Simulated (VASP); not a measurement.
# Si (I4_1/amd) in VASP: further runs

Si is run at these levels: PBE; tasks: single point.

Program: VASP 6.6.1. These are calculated values, not measurements. Logs are shortened: lines on timing, memory, paths and dates and some standing lists are left out, and cuts for length are marked.

## 1. The cell of the first run

It takes space group I4_1/amd (No. 141, tetragonal). Conventional cell: a = 3.898 Å, b = 3.898 Å, c = 5.126 Å, α = 90.00°, β = 90.00°, γ = 90.00°. Si (site symmetry -4m2) has 4 Si at 2.33 Å within 3.1 Å.

## 2. Single point, PBE (19.47 Å³/atom)

Input file INCAR:

```
SYSTEM = Si
ALGO     = Normal         ! electronic algorithm
EDIFF    = 1E-6           ! SCF threshold, eV
ENCUT    = 520            ! plane-wave cutoff, eV
GGA      = PE             ! functional
ISIF     = 2              ! what is computed and relaxed
ISMEAR   = 0              ! smearing method
LASPH    = .TRUE.         ! aspherical terms in the spheres
LCHARG   = .FALSE.        ! write CHGCAR
LREAL    = .FALSE.        ! projectors in reciprocal space
LWAVE    = .FALSE.        ! write WAVECAR
NBANDS   = 11             ! bands
NELM     = 80             ! most SCF steps
PREC     = Accurate       ! precision mode
SIGMA    = 0.05           ! smearing width, eV
```

Input file KPOINTS:

```
k-points
0
G
  10 10 10
  0 0 0
```

Input file POSCAR:

```
Si
1.0
    0.0000000000      2.7563407448      2.5628456245
    2.7563407448      0.0000000000      2.5628456245
    2.7563407448      2.7563407448      0.0000000000
Si
2
Direct
    0.5000000000      0.5000000000      0.5000000000
    0.7500000000      0.7500000000      0.7500000000
```

Potentials or basis: VASP PAW PBE potentials, release 64 (Si).

Started as:

```console
$ cat potpaw_PBE.64/Si/POTCAR > POTCAR
$ mpirun -np 1 vasp_std > vasp.out
```

OUTCAR:

```text
SYSTEM = Si
   EDIFF = 1E-6
   ENCUT = 520
   GGA = PE
   ISIF = 2
   ISMEAR = 0
   LASPH = .TRUE.
   LREAL = .FALSE.
   NELM = 80
   PREC = Accurate

 ion  position               nearest neighbor table
   1  0.500  0.500  0.500-   2 2.33   2 2.33   2 2.33   2 2.33
   2  0.750  0.750  0.750-   1 2.33   1 2.33   1 2.33   1 2.33

  LATTYP: Found a body centered tetragonal cell.
 ALAT       =     3.8980544638
 C/A-ratio  =     1.3149357703

  Lattice vectors:

 A1 = (   0.0000000000,  -2.7563407448,  -2.5628456245)
 A2 = (   0.0000000000,   2.7563407448,  -2.5628456245)
 A3 = (   2.7563407448,   0.0000000000,   2.5628456245)

Analysis of symmetry for initial positions (statically):
=====================================================================
 Subroutine PRICEL returns:
 Original cell was already a primitive cell.

 Routine SETGRP: Setting up the symmetry group for a
 body centered tetragonal supercell.

 Subroutine GETGRP returns: Found 16 space group operations
 (whereof  8 operations were pure point group operations)
 out of a pool of 16 trial point group operations.

The static configuration has the point symmetry D_2d.
 The point group associated with its full space group is D_4h.

Analysis of symmetry for dynamics (positions and initial velocities):
=====================================================================
 Subroutine PRICEL returns:
 Original cell was already a primitive cell.

 Routine SETGRP: Setting up the symmetry group for a
 body centered tetragonal supercell.

 Subroutine GETGRP returns: Found 16 space group operations
 (whereof  8 operations were pure point group operations)
 out of a pool of 16 trial point group operations.

The dynamic configuration has the point symmetry D_2d.
 The point group associated with its full space group is D_4h.

 Subroutine INISYM returns: Found 16 space group operations
 (whereof  8 operations are pure point group operations),
 and found     1 'primitive' translations

----------------------------------------------------------------------------------------

                                     Primitive cell

  volume of cell :      38.9420

  direct lattice vectors                    reciprocal lattice vectors
     0.000000000  2.756340745  2.562845624    -0.181399923  0.181399923  0.195095637
     2.756340745  0.000000000  2.562845624     0.181399923 -0.181399923  0.195095637
     2.756340745  2.756340745  0.000000000     0.181399923  0.181399923 -0.195095637

  length of vectors
[... 90 lines left out ...]
   POTIM  = 0.5000    time-step for ionic-motion
   TEBEG  =    0.0;   TEEND  =   0.0 temperature during run
   PSTRESS=    0.0 pullay stress
   NELECT =       8.0000    total number of electrons
   NUPDOWN=      -1.0000    fix difference up-down
   EMIN   =  10.00;   EMAX   =-10.00  energy-range for DOS
   EFERMI =   0.00;   METHOD = LEGACY
   ISMEAR =     0;   SIGMA  =   0.05  broadening in eV -4-tet -1-fermi 0-gaus
   EFERMI_NEDOS =   21; number of points for ismear=-14 and -15
   IALGO  =     38    algorithm
   IMIX   =      4    mixing-type and parameters
     AMIX     =   0.40;   BMIX     =  1.00
     AMIX_MAG =   1.60;   BMIX_MAG =  1.00
  volume/ion in A,a.u.               =      19.47       131.40
  Fermi-wavevector in a.u.,A,eV,Ry     =   0.965974  1.825426 12.695673  0.933106
  Thomas-Fermi vector in A             =   2.095736
   LORBIT       =      0    0 simple, 1 ext, 2 COOP (PROOUT), +10 PAW based schemes
   GGA     = PE    functional components
   LHFCALC =     F    Hartree Fock is set to
   AEXX    =    0.0000 exact exchange contribution
   IVDW    =     0    specifies the selected vdW correction
   LEPSILON=     F    determine dielectric tensor
   LRPA    =     F    only Hartree local field effects (RPA)
 non-spin polarized calculation
 Gauss-broadening in eV      SIGMA  =   0.05
  energy-cutoff  :      520.00
  volume of cell :       38.94
 maximum number of plane-waves:      1064
   NGX = 13   NGY = 13   NGZ = 15

 number of electron       8.0000000 magnetization

 Free energy of the ion-electron system (eV)
  ---------------------------------------------------
  ext. energy  EPLUGINS =         0.00000000
  ---------------------------------------------------
  free energy    TOTEN  =       -10.78376712 eV

  energy without entropy =      -10.78370044  energy(sigma->0) =      -10.78373378

 E-fermi :   6.2110     XC(G=0):  -9.5257

 val. band max:        6.2086524752   @ k =   0.4000   0.4000   0.0000
 cond. band min:       6.3914768776   @ k =   0.5000   0.5000   0.0000
 fundamental gap:      0.1828244025
 Fermi energy:         6.2109655279

 k-point     1 :       0.0000    0.0000    0.0000
  band No.  band energies     occupation
      1      -6.0336      2.00000
      2       5.9625      2.00000
      3       5.9625      2.00000
      4       6.4394      0.00000
      5       8.5419      0.00000
      6       8.8096      0.00000
      7       8.8096      0.00000
      8       9.7527      0.00000
      9      13.1985      0.00000
     10      14.1901      0.00000
     11      14.4304      0.00000
[... 309 lines left out ...]
 k-point    24 :       0.4000    0.3000    0.0000
  band No.  band energies     occupation
      1      -3.6488      2.00000
      2       0.9004      2.00000
      3       3.0328      2.00000
      4       3.2896      2.00000
      5       6.7072      0.00000
      6       8.1251      0.00000
      7      13.1517      0.00000
      8      13.2624      0.00000
      9      16.4879      0.00000
     10      17.4717      0.00000
     11      18.7741      0.00000

 [... further k-points ...]

------------------------ aborting loop because EDIFF is reached ----------------------------------------

  FORCE on cell =-STRESS in cart. coord.  units (eV):
  Direction    XX          YY          ZZ          XY          YZ          ZX
  --------------------------------------------------------------------------------------
  -------------------------------------------------------------------------------------
  Total        0.6299479      0.6299479      2.0893006      0.0000000      0.0000000      0.0000000
  in kB       25.9177291     25.9177291     85.9593779      0.0000000      0.0000000      0.0000000
  external PRESSURE =      45.9316121 kB  Pullay stress =       0.0000000 kB

 VOLUME and BASIS-vectors are now :
 -----------------------------------------------------------------------------
  energy-cutoff  :      520.00
  volume of cell :       38.94
      direct lattice vectors                 reciprocal lattice vectors
     0.000000000  2.756340745  2.562845624    -0.181399923  0.181399923  0.195095637
     2.756340745  0.000000000  2.562845624     0.181399923 -0.181399923  0.195095637
     2.756340745  2.756340745  0.000000000     0.181399923  0.181399923 -0.195095637

 POSITION                                       TOTAL-FORCE (eV/Angst)
 -----------------------------------------------------------------------------------
      2.75634      2.75634      2.56285         0.000000      0.000000      0.000000
      4.13451      4.13451      3.84427        -0.000000     -0.000000      0.000000
 -----------------------------------------------------------------------------------
    total drift:                                0.000000      0.000000     -0.000000

  FREE ENERGIE OF THE ION-ELECTRON SYSTEM (eV)
  ---------------------------------------------------
  free  energy   TOTEN  =       -10.7837671150 eV

  energy  without entropy=      -10.7837004395  energy(sigma->0) =      -10.78373378
```

OSZICAR:

```text
N       E                     dE             d eps       ncg     rms          rms(c)
DAV:   1     0.859365563540E+01    0.85937E+01   -0.34439E+03  2244   0.599E+02
DAV:   2    -0.104302205486E+02   -0.19024E+02   -0.18295E+02  2960   0.874E+01
DAV:   3    -0.109749574765E+02   -0.54474E+00   -0.54349E+00  2861   0.133E+01
DAV:   4    -0.109790047955E+02   -0.40473E-02   -0.40468E-02  2701   0.146E+00
DAV:   5    -0.109790453537E+02   -0.40558E-04   -0.40558E-04  2852   0.135E-01    0.504E+00
DAV:   6    -0.108430263523E+02    0.13602E+00   -0.79733E-02  2549   0.116E+00    0.307E+00
DAV:   7    -0.107823721871E+02    0.60654E-01   -0.14796E-01  2567   0.169E+00    0.212E-01
DAV:   8    -0.107835533862E+02   -0.11812E-02   -0.61137E-03  2566   0.429E-01    0.840E-02
DAV:   9    -0.107837428563E+02   -0.18947E-03   -0.18250E-04  2803   0.831E-02    0.596E-02
DAV:  10    -0.107837663066E+02   -0.23450E-04   -0.18325E-05  2652   0.253E-02    0.510E-03
DAV:  11    -0.107837671150E+02   -0.80842E-06   -0.20567E-06  2757   0.759E-03
   1 F= -.10783767E+02 E0= -.10783734E+02  d E =-.666755E-04
```

It took 71 s on 1 thread of AMD EPYC 7R13, shared host; peak memory 0.14 GiB.

Results:

- Free energy: -10.7838 eV
- Pressure: 4.6 GPa
- Band gap on the k mesh: zero (bands 4 and 5 overlap by 0.23 eV)

Stress tensor (GPa, compression positive):
```
2.59 0.00 0.00
0.00 2.59 0.00
0.00 0.00 8.60
```

Levels at points of the mesh, in eV from the Fermi level:
| k point | band 2 | band 3 | band 4 | band 5 | band 6 | band 7 |
| --- | --- | --- | --- | --- | --- | --- |
| (0.00, 0.00, 0.00) | -0.25 | -0.25 | 0.23 | 2.33 | 2.60 | 2.60 |
| (0.50, 0.00, 0.00) | -7.19 | -1.65 | -0.98 | 1.37 | 2.95 | 3.73 |
| (0.50, 0.50, 0.00) | -7.70 | -3.38 | -3.38 | 0.18 | 0.18 | 10.15 |
| (0.50, 0.00, 0.50) | -8.14 | -2.81 | -2.81 | 0.77 | 0.77 | 9.64 |

Caveat: the cell stands under pressure; semilocal functionals underestimate gaps, so a narrow gap can read as zero.

## 3. Single point, PBE (19.96 Å³/atom)

This run uses another cell than the first one, of 19.96 Å³/atom.

Input file INCAR:

```
  ALGO = Normal
  EDIFF = 1E-7
  ENCUT = 520
  GGA = PE
  ISIF = 2
  ISMEAR = 0
  LASPH = T
  LCHARG = F
  LREAL = F
  LWAVE = F
  NBANDS = 11
  NELM = 100
  PREC = Accurate
  SIGMA = 0.05
```

Input file KPOINTS:

```
k-points
0
Gamma
  10 10 10
```

Input file POSCAR:

```
Si
1.0
    0.0000000000      2.8823637136      2.4027383916
    2.8823637136      0.0000000000      2.4027383916
    2.8823637136      2.8823637136      0.0000000000
Si
2
Direct
    0.5000000000      0.5000000000      0.5000000000
    0.7500000000      0.7500000000      0.7500000000
```

Potentials or basis: VASP PAW PBE potentials, release 64 (Si).

Started as:

```console
$ cat potpaw_PBE.64/Si/POTCAR > POTCAR
$ mpirun -np 1 vasp_std > vasp.out
```

Wall time 68 s (1 thread of AMD EPYC 7R13, shared host); peak memory 0.14 GiB.

It converged, with:

* Free energy: -10.6440 eV
* Pressure: 0.7 GPa
* Band gap on the k mesh: zero (bands 4 and 5 overlap by 1.22 eV)

Stress tensor (GPa, compression positive):
```
-2.79  0.00  0.00
 0.00 -2.79  0.00
 0.00  0.00  7.78
```

Levels at points of the mesh, in eV from the Fermi level:
```csv
k point,band 1,band 2,band 3,band 4,band 5,band 6,band 7,band 8
"(0.00, 0.00, 0.00)",-12.00,-0.36,-0.36,0.70,2.24,2.94,2.94,3.05
"(0.50, 0.00, 0.00)",-9.61,-6.99,-1.95,-0.54,0.82,2.66,4.80,8.14
"(0.50, 0.50, 0.00)",-7.14,-7.14,-3.71,-3.71,-0.18,-0.18,9.82,9.82
"(0.50, 0.00, 0.50)",-8.18,-8.18,-2.31,-2.31,1.25,1.25,8.29,8.29
```

## 4. Single point, PBE (19.96 Å³/atom)

This run uses another cell than the first one, of 19.96 Å³/atom.

Input file INCAR:

```
  PREC = Accurate
  ENCUT = 520
  EDIFF = 1E-7
  ISMEAR = 0
  SIGMA = 0.05
  LREAL = F
  LASPH = T
  NELM = 100
  ALGO = Normal
  ISIF = 2
  LWAVE = F
  LCHARG = F
  GGA = PE
  NBANDS = 11
```

Input file KPOINTS:

```
regular mesh
0
Gamma
  10 10 10
```

Input file POSCAR:

```
Si
1.0
    0.0000000000      2.7457687725      2.6477448273
    2.7457687725      0.0000000000      2.6477448273
    2.7457687725      2.7457687725      0.0000000000
Si
2
Direct
    0.5000000000      0.5000000000      0.5000000000
    0.7500000000      0.7500000000      0.7500000000
```

Potentials or basis: VASP PAW PBE potentials, release 64 (Si).

Started as:

```console
$ cat potpaw_PBE.64/Si/POTCAR > POTCAR
$ mpirun -np 1 vasp_std > vasp.out
```

OUTCAR:

```text
PREC = Accurate
   ENCUT = 520
   EDIFF = 1E-7
   ISMEAR = 0
   LREAL = F
   LASPH = T
   NELM = 100
   ISIF = 2
   GGA = PE

 ion  position               nearest neighbor table
   1  0.500  0.500  0.500-   2 2.35   2 2.35   2 2.35   2 2.35
   2  0.750  0.750  0.750-   1 2.35   1 2.35   1 2.35   1 2.35

  LATTYP: Found a body centered tetragonal cell.
 ALAT       =     3.8831034372
 C/A-ratio  =     1.3637261382

  Lattice vectors:

 A1 = (   0.0000000000,  -2.7457687725,  -2.6477448273)
 A2 = (   0.0000000000,   2.7457687725,  -2.6477448273)
 A3 = (   2.7457687725,   0.0000000000,   2.6477448273)

Analysis of symmetry for initial positions (statically):
=====================================================================
 Subroutine PRICEL returns:
 Original cell was already a primitive cell.

 Routine SETGRP: Setting up the symmetry group for a
 body centered tetragonal supercell.

 Subroutine GETGRP returns: Found 16 space group operations
 (whereof  8 operations were pure point group operations)
 out of a pool of 16 trial point group operations.

The static configuration has the point symmetry D_2d.
 The point group associated with its full space group is D_4h.

[... 166 lines left out ...]
 Fermi energy:         6.1154827051

 k-point     1 :       0.0000    0.0000    0.0000
  band No.  band energies     occupation
      1      -6.1200      2.00000
      2       5.7766      2.00000
      3       5.7766      2.00000
      4       6.0225      1.99149
      5       8.3413      0.00000
      6       8.4753      0.00000
      7       8.4753      0.00000
      8       9.2485      0.00000
      9      13.2540      0.00000
     10      13.8298      0.00000
     11      13.8902      0.00000
[... 309 lines left out ...]
 k-point    24 :       0.4000    0.3000    0.0000
  band No.  band energies     occupation
      1      -3.8719      2.00000
      2       0.5623      2.00000
      3       2.9122      2.00000
      4       3.2531      2.00000
      5       6.6951      0.00000
      6       7.9839      0.00000
      7      12.8709      0.00000
      8      12.8837      0.00000
      9      16.2449      0.00000
     10      16.8158      0.00000
     11      18.1871      0.00000

 [... further k-points ...]
[... 5 lines left out ...]
  --------------------------------------------------------------------------------------
  -------------------------------------------------------------------------------------
  Total        0.2703903      0.2703903      1.0919945      0.0000000     -0.0000000      0.0000000
  in kB       10.8509481     10.8509481     43.8224829      0.0000000     -0.0000000      0.0000000
  external PRESSURE =      21.8414597 kB  Pullay stress =       0.0000000 kB

 VOLUME and BASIS-vectors are now :
 -----------------------------------------------------------------------------
  energy-cutoff  :      520.00
  volume of cell :       39.92
      direct lattice vectors                 reciprocal lattice vectors
     0.000000000  2.745768772  2.647744827    -0.182098363  0.182098363  0.188839950
     2.745768772  0.000000000  2.647744827     0.182098363 -0.182098363  0.188839950
     2.745768772  2.745768772  0.000000000     0.182098363  0.182098363 -0.188839950

 POSITION                                       TOTAL-FORCE (eV/Angst)
 -----------------------------------------------------------------------------------
      2.74577      2.74577      2.64774         0.000000      0.000000      0.000000
      4.11865      4.11865      3.97162        -0.000000     -0.000000      0.000000
 -----------------------------------------------------------------------------------
    total drift:                                0.000000      0.000000     -0.000000

  FREE ENERGIE OF THE ION-ELECTRON SYSTEM (eV)
  ---------------------------------------------------
  free  energy   TOTEN  =       -10.8324350889 eV

  energy  without entropy=      -10.8324332544  energy(sigma->0) =      -10.83243417
```

OSZICAR:

```text
N       E                     dE             d eps       ncg     rms          rms(c)
DAV:   1     0.823940129102E+01    0.82394E+01   -0.34103E+03  2244   0.595E+02
DAV:   2    -0.104705505446E+02   -0.18710E+02   -0.17920E+02  3025   0.862E+01
DAV:   3    -0.110098452177E+02   -0.53929E+00   -0.53810E+00  2829   0.129E+01
DAV:   4    -0.110140734625E+02   -0.42282E-02   -0.42278E-02  2733   0.147E+00
DAV:   5    -0.110141167731E+02   -0.43311E-04   -0.43310E-04  2870   0.136E-01    0.489E+00
DAV:   6    -0.108882618604E+02    0.12585E+00   -0.72066E-02  2571   0.110E+00    0.298E+00
DAV:   7    -0.108309719669E+02    0.57290E-01   -0.13828E-01  2558   0.164E+00    0.186E-01
DAV:   8    -0.108322092322E+02   -0.12373E-02   -0.60098E-03  2589   0.419E-01    0.814E-02
DAV:   9    -0.108324095673E+02   -0.20034E-03   -0.19195E-04  2747   0.854E-02    0.601E-02
DAV:  10    -0.108324343843E+02   -0.24817E-04   -0.21452E-05  2634   0.267E-02    0.576E-03
DAV:  11    -0.108324349187E+02   -0.53436E-06   -0.20609E-06  2780   0.745E-03    0.327E-03
DAV:  12    -0.108324350490E+02   -0.13028E-06   -0.42864E-07  2582   0.409E-03    0.195E-03
DAV:  13    -0.108324350889E+02   -0.39956E-07   -0.44757E-09  1613   0.446E-04
   1 F= -.10832435E+02 E0= -.10832434E+02  d E =-.183448E-05
```

stdout:

```text
POSCAR found type information on POSCAR Si
 POSCAR found :  1 types and       2 ions
 scaLAPACK will be used
 LDA part: xc-table for (Slater+PW92), standard interpolation
 POSCAR, INCAR and KPOINTS ok, starting setup
 FFT: planning ... GRIDC
 FFT: planning ... GRID_SOFT
 FFT: planning ... GRID
 WAVECAR not read
 entering main loop
```

Wall time 74 s (1 thread of AMD EPYC 7R13, shared host); peak memory 0.14 GiB.

Results:

| Quantity | Value |
| --- | --- |
| Free energy | -10.8324 eV |
| Pressure | 2.2 GPa |
| Band gap on the k mesh | 0.19 eV (least direct gap 2.32 eV) |

Stress tensor (GPa, compression positive):
```
1.09 0.00 0.00
0.00 1.09 0.00
0.00 0.00 4.38
```

## 5. Overview

```tsv
cell	gap on the mesh (eV)	pressure (GPa)
a = 3.764, b = 3.764, c = 3.898 Å, angles 58.8, 58.8, 62.4°, 2 atoms	none	4.6
a = 3.752, b = 3.752, c = 4.076 Å, angles 57.1, 57.1, 65.8°, 2 atoms	none	0.7
a = 3.814, b = 3.814, c = 3.883 Å, angles 59.4, 59.4, 61.2°, 2 atoms	0.19	2.2
```

Alike in all rows: task single point; level PBE; potentials or basis VASP PAW PBE potentials, release 64 (Si); no spin polarisation; k mesh 10 × 10 × 10; cutoff (eV) 520; smearing gaussian 0.05 eV.

Caveats: the cell stands under pressure (at least some runs); semilocal functionals underestimate gaps, so a narrow gap can read as zero (at least some runs).

Total energies depend on the potentials used, so only differences within one code and one set of settings carry meaning.
